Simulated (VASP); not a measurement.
# Si (I4_1/amd) in VASP: a series of runs, part 2 of 2

VASP 6.6.1. The steps go on from the part before.

## Step 4: Single point, r2SCAN

This run uses another cell than the first one, of 14.55 Å³/atom, 1.058 times its volume.

POSCAR reads:

```
Si
1.0
   -2.3501029440      2.3501029440      1.3173426986
    2.3501029440     -2.3501029440      1.3173426986
    2.3501029440      2.3501029440     -1.3173426986
Si
2
Direct
    0.2500000000      0.7500000000      0.5000000000
    0.5000000000      0.5000000000      0.0000000000
```

INCAR.step1 reads:

```
SYSTEM = Si
PREC = Accurate
ENCUT = 520
ISMEAR = 1
SIGMA = 0.1
LREAL = .FALSE.
LASPH = .TRUE.
NELM = 100
NBANDS = 11
GGA = PE
ALGO = Normal
EDIFF = 1E-4
LWAVE = .TRUE.
LCHARG = .FALSE.
```

INCAR.step2 reads:

```
SYSTEM = Si
PREC = Accurate
ENCUT = 520
EDIFF = 1E-7
ISMEAR = 1
SIGMA = 0.1
LREAL = .FALSE.
LASPH = .TRUE.
NELM = 100
ALGO = Normal
ISIF = 2
LWAVE = .FALSE.
LCHARG = .FALSE.
METAGGA = R2SCAN
LMIXTAU = .TRUE.
NBANDS = 11
ISTART = 1
```

KPOINTS reads:

```
regular mesh
0
G
  12 12 12
  0 0 0
```

Potentials or basis: VASP PAW PBE potentials, release 64 (Si).

The run is started by

```bash
$ cat potpaw_PBE.64/Si/POTCAR > POTCAR
$ cp INCAR.step1 INCAR
$ mpirun -np 1 vasp_std > vasp.out
$ cp INCAR.step2 INCAR
$ mpirun -np 1 vasp_std > vasp.out
```

OUTCAR:

```text
SYSTEM = Si
   PREC = Accurate
   ENCUT = 520
   EDIFF = 1E-7
   ISMEAR = 1
   LREAL = .FALSE.
   LASPH = .TRUE.
   NELM = 100
   ISIF = 2
   METAGGA = R2SCAN
   ISTART = 1

 ion  position               nearest neighbor table
   1  0.250  0.750  0.500-   2 2.44   2 2.44   2 2.44   2 2.44   2 3.07   2 3.07   2 3.07   2 3.07

   2  0.500  0.500  0.000-   1 2.44   1 2.44   1 2.44   1 2.44   1 3.07   1 3.07   1 3.07   1 3.07

  LATTYP: Found a body centered tetragonal cell.
 ALAT       =     4.7002058880
 C/A-ratio  =     0.5605468058

  Lattice vectors:

[... 517 lines left out ...]
      7      14.4493      0.00000
      8      17.1399      0.00000
      9      18.7973      0.00000
     10      20.1088      0.00000
     11      21.5194      0.00000

 [... further k-points ...]
[... 5 lines left out ...]
  --------------------------------------------------------------------------------------
  -------------------------------------------------------------------------------------
  Total        1.2750976      1.2750976      0.6864320      0.0000000      0.0000000      0.0000000
  in kB       70.1974716     70.1974716     37.7898832      0.0000000      0.0000000      0.0000000
  external PRESSURE =      59.3949421 kB  Pullay stress =       0.0000000 kB

 VOLUME and BASIS-vectors are now :
 -----------------------------------------------------------------------------
  energy-cutoff  :      520.00
  volume of cell :       29.10
      direct lattice vectors                 reciprocal lattice vectors
    -2.350102944  2.350102944  1.317342699     0.000000000  0.212756637  0.379551958
     2.350102944 -2.350102944  1.317342699     0.212756637  0.000000000  0.379551958
     2.350102944  2.350102944 -1.317342699     0.212756637  0.212756637  0.000000000

 POSITION                                       TOTAL-FORCE (eV/Angst)
 -----------------------------------------------------------------------------------
      2.35010     -0.00000      0.65867        -0.000000     -0.000000     -0.000000
      0.00000      0.00000      1.31734         0.000000      0.000000      0.000000
 -----------------------------------------------------------------------------------
    total drift:                                0.000000      0.000000      0.000000

  FREE ENERGIE OF THE ION-ELECTRON SYSTEM (eV)
  ---------------------------------------------------
  free  energy   TOTEN  =       -16.6526526750 eV

  energy  without entropy=      -16.6524240437  energy(sigma->0) =      -16.65257646
```

OUTCAR.step1:

```text
SYSTEM = Si
   PREC = Accurate
   ENCUT = 520
   ISMEAR = 1
   LREAL = .FALSE.
   LASPH = .TRUE.
[... 561 lines left out ...]
      2.35010     -0.00000      0.65867         0.000000     -0.000000      0.000000
      0.00000      0.00000      1.31734        -0.000000      0.000000     -0.000000
 -----------------------------------------------------------------------------------
    total drift:                                0.000000      0.000000      0.000000

  FREE ENERGIE OF THE ION-ELECTRON SYSTEM (eV)
  ---------------------------------------------------
  free  energy   TOTEN  =       -10.2290207651 eV

  energy  without entropy=      -10.2287919288  energy(sigma->0) =      -10.22894449
```

OSZICAR.step1:

```text
N       E                     dE             d eps       ncg     rms          rms(c)
DAV:   1     0.520583632441E+01    0.52058E+01   -0.34061E+03  3594   0.611E+02
DAV:   2    -0.983806385341E+01   -0.15044E+02   -0.14520E+02  4708   0.831E+01
DAV:   3    -0.102458653584E+02   -0.40780E+00   -0.40521E+00  4651   0.111E+01
DAV:   4    -0.102476185774E+02   -0.17532E-02   -0.17529E-02  4352   0.905E-01
DAV:   5    -0.102476260296E+02   -0.74523E-05   -0.74515E-05  4567   0.539E-02    0.444E+00
DAV:   6    -0.102362321051E+02    0.11394E-01   -0.40619E-03  4161   0.328E-01    0.259E+00
DAV:   7    -0.102290281754E+02    0.72039E-02   -0.93751E-03  4011   0.534E-01    0.217E-01
DAV:   8    -0.102290207651E+02    0.74103E-05   -0.69634E-04  4241   0.151E-01
   1 F= -.10229021E+02 E0= -.10228944E+02  d E =-.228836E-03
```

It took 96 s on 1 thread of Intel Xeon 6975P-C (Granite Rapids), shared host; peak memory 0.17 GiB.

Results:

| Property | Result |
| --- | --- |
| Free energy | -16.6527 eV |
| Pressure | 5.9 GPa |
| Band gap on the k mesh | zero (band 4 reaches 12.38 eV, above the bottom of band 5 at 4.81 eV) |

Stress tensor (GPa, compression positive):
```
7.02 0.00 0.00
0.00 7.02 0.00
0.00 0.00 3.78
```

Levels at points of the mesh, in eV from the Fermi level:
| k point | band 1 | band 2 | band 3 | band 4 | band 5 | band 6 | band 7 | band 8 | band 9 |
| --- | --- | --- | --- | --- | --- | --- | --- | --- | --- |
| (0.00, 0.00, 0.00) | -15.03 | -2.83 | -2.83 | -1.67 | 1.63 | 7.92 | 9.84 | 9.84 | 9.94 |
| (0.50, 0.00, 0.00) | -8.32 | -7.56 | -2.44 | -2.13 | -1.53 | 1.02 | 4.99 | 5.89 | 10.02 |
| (0.50, 0.50, 0.00) | -11.62 | -11.62 | 0.25 | 0.25 | 3.02 | 3.02 | 8.86 | 8.86 | 9.91 |
| (0.50, 0.50, 0.50) | -8.89 | -8.89 | -7.53 | -7.53 | 5.86 | 5.86 | 14.59 | 14.59 | 15.14 |

Caveat: the PAW data sets were made with another functional, which shifts forces and pressure a little.

## Step 5: Overview

| cell | gap on the mesh (eV) | pressure (GPa) |
| --- | --- | --- |
| a = 3.509 Å, angles 97.8, 97.8, 136.8°, 2 atoms | none | 14.6 |
| a = 3.542 Å, angles 97.8, 97.8, 136.8°, 2 atoms | none | 10.0 |
| a = 3.575 Å, angles 97.8, 97.8, 136.8°, 2 atoms | none | 5.9 |

Alike in all rows: task single point; level r2SCAN; potentials or basis VASP PAW PBE potentials, release 64 (Si); no spin polarisation; k mesh 12 × 12 × 12; cutoff (eV) 520; smearing methfessel-paxton 0.1 eV.

Caveats: the PAW data sets were made with another functional, which shifts forces and pressure a little.

Total energies depend on the potentials used, so only differences within one code and one set of settings carry meaning.
